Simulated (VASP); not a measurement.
A run of VASP 6.6.1:

Contents of INCAR:

```
SYSTEM = Rb8Tl4Ir4F23
ALGO     = Fast           ! electronic algorithm
EDIFF    = 1E-7           ! SCF threshold, eV
ENCUT    = 520            ! plane-wave cutoff, eV
GGA      = PE             ! functional
ISIF     = 2              ! what is computed and relaxed
ISMEAR   = -1             ! smearing method
LASPH    = .TRUE.         ! aspherical terms in the spheres
LCHARG   = .TRUE.         ! write CHGCAR
LELF     = .TRUE.         ! ELF
LREAL    = Auto         
LVHAR    = .TRUE.       
LWAVE    = .FALSE.        ! write WAVECAR
NBANDS   = 186            ! bands
NELM     = 100            ! most SCF steps
PREC     = Accurate       ! precision mode
SIGMA    = 0.05           ! smearing width, eV
```

Contents of KPOINTS:

```
k-points
0
G
  1 1 1
  0 0 0
```

POSCAR

```
Rb8Tl4Ir4F23
1.0
    9.2540160000      0.0000000000      0.0000000000
    0.0000000000      9.2540160000      0.0000000000
    0.0000000000      0.0000000000      9.2540160000
Rb Tl Ir F
8 4 4 23
Direct
    0.7529595799      0.7435366440      0.7372042581
    0.2222818720      0.2279442785      0.2408683970
    0.2292085944      0.2511990470      0.7300289950
    0.7663699739      0.8361883100      0.2419922334
    0.3285168299      0.6892034766      0.2999130324
    0.7297804542      0.2278470234      0.7587084353
    0.7480319896      0.3104381925      0.2569479024
    0.2437752431      0.8008847186      0.7311528314
    0.5318987994      0.5297916062      0.5567960980
   -0.0141884345      0.0061811002      0.4953308920
   -0.0314241946      0.5093032041      0.0216122384
    0.4519551295     -0.0236329827      0.0052841923
   -0.0530472392      0.0041171314     -0.0227252687
    0.4641768504      0.4375289604     -0.0415279161
    0.4854108746      0.0045385701      0.4908031281
   -0.0006051427      0.4988104624      0.5208873639
    0.2326881648      0.5190395175      0.5128368051
    0.6010687684      0.6292619334      0.3209741587
    0.7776839807      0.4816827635      0.5675806050
    0.5142848251      0.2249725957      0.4906734546
    0.4667811251      0.7907918033      0.5477513763
    0.6987993105      0.0165333624      0.5004962170
   -0.0676355001      0.0584611049      0.2135721399
    0.2698828271     -0.0180246068      0.4674294922
   -0.0291765218      0.7288943525      0.5222489349
    0.0149340567      0.2779333859      0.5267442805
   -0.0699696218     -0.0307650214      0.7705519420
    0.6794671632      0.5067745723     -0.0793925578
    0.0263777370      0.5609132295      0.7476429693
    0.2629344924      0.4426942854     -0.0214933711
   -0.0022476728      0.2243782591     -0.0367191931
   -0.0447373335      0.7887818651     -0.0118327005
   -0.0019667137      0.4598760149      0.3091954887
    0.1869026377      0.0292737769     -0.0087097321
    0.4395821230      0.0021612238      0.7000204020
    0.7415591242     -0.0392910494     -0.0416251712
    0.4376154094      0.6251231898     -0.1045383972
    0.5060289500      0.2341902154      0.0253511556
    0.5102433365      0.0305597051      0.2741404381
```

Potentials or basis: VASP PAW PBE potentials, release 64 (Rb_sv, Tl_d, Ir, F).

Run with:

```sh
$ cat potpaw_PBE.64/Rb_sv/POTCAR potpaw_PBE.64/Tl_d/POTCAR potpaw_PBE.64/Ir/POTCAR potpaw_PBE.64/F/POTCAR > POTCAR
$ mpirun -np 1 vasp_gam > vasp.out
```

Hardware: 1 thread of AMD EPYC 9R45 96-Core Processor (Zen 5), with other jobs on the host.

**Question.** Estimate the wall time of this run.

**Answer.** Run time: 4.4 min on 1 thread of AMD EPYC 9R45 96-Core Processor (Zen 5), with other jobs on the host, peak memory 0.77 GiB. Counts: scf iterations 44, k points 1.
